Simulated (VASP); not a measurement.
## Si2GeC: pressure against volume, fitted and tested on a withheld row

System: Si2GeC, 1 Ge, 2 Si and 1 C in the cell, space group P-4m2. It takes the structure of COD entry 1011031, SiC (space group 216 there), with some of its atoms replaced by other elements, volume scaled by an estimate. From the study “Si2GeC: structure and properties in VASP”.

Method: r2SCAN; plane waves and PAW (Ge_d, Si, C); invented cell (VASP 6.6.1). Settings shared by all rows: PAW datasets (Ge_d, Si, C), PAW release PBE 64, 7×7×5 k-mesh, ENCUT 520 eV, ISMEAR 0, SIGMA 0.05 eV. The other levels ran on the cell relaxed with r2SCAN, and without spin-orbit coupling unless named. Spin-orbit coupling is left out; it would split some degenerate bands. The k-sampling is coarse for a metal, so the Fermi level, pressures and the shape of the cell carry errors. All values are for a static lattice at zero temperature.

Each row is one run; the cell is scaled evenly and the fractional positions agree within 0.0002.

The table, with one value held back:

```tsv
volume (Å³/atom)	pressure (GPa)
14.147	9.31
14.448	?
14.749	2.84
15.05	0.06
15.351	-2.43
15.652	-4.68
15.953	-6.70
```

What pressure should the row at volume = 14.448 Å³/atom hold? Fit a suitable law to the other rows.

**Law.** The bulk modulus is B = −dP/d ln V, and it changes with volume, so the pressure is fitted as a parabola in u = ln(V/15.05). In symbols, P = c0 + c1 u + c2 u², with pressure in GPa.

**Fit.** Least squares on 6 rows gives c0 = 0.066446, c1 = -132.145 and c2 = 277.619.

```tsv
volume (Å³/atom)	u	computed	fit	computed − fit
14.147	-0.061875	9.31	9.306	0.004
14.749	-0.020203	2.84	2.849	-0.009
15.05	0	0.06	0.066	-0.006
15.351	0.019803	-2.43	-2.442	0.012
15.652	0.039221	-4.68	-4.689	0.009
15.953	0.058269	-6.70	-6.691	-0.009
```

At V = 15.05, where u = 0, the slope gives B = −dP/d ln V = 132 GPa. The fit crosses zero pressure at u = 5.0e-4, V = 15.06 Å³/atom.

Shape and fractional positions are held, so this modulus can lie above that of a cell free to relax.

**Prediction.** At volume = 14.448 Å³/atom, u = -0.040822, so the law predicts 5.924 GPa. The computed value is 5.91 GPa, 0.014 below the prediction (0.2 % of it). The row lies between fitted rows, so this is an interpolation. The miss is 1.6 times the rms residual of the fit, 0.009.

Wall times in the study that this comes from, which may hold more runs than are used here (VASP, SCF, r2SCAN, Si2GeC, 4 atoms, k-mesh 7×7×5, cutoff 520 eV): 7 runs, 39 to 40 s each, on 2 MPI ranks of AMD EPYC 9R45 (Zen 5), shared host.

[Lines on the potential files, build, host, timing and source positions are cut from VASP's logs without a mark.]

[Logs are printed without paths, hosts, clocks, repeated set-up lines and the standing remarks that a program may print on its own settings, such as how far it seeks lower states.]

[Hosts, paths, dates, database ids (printed as entryN), source tags and the programs' standing remarks are cut or masked in the printed files.]

[A measured line is paired with the nearest computed mode of its activity, which favours agreement.]

[In band tables of VASP the shares of atoms and orbitals are scaled to a sum of 1 inside the atoms' spheres.]
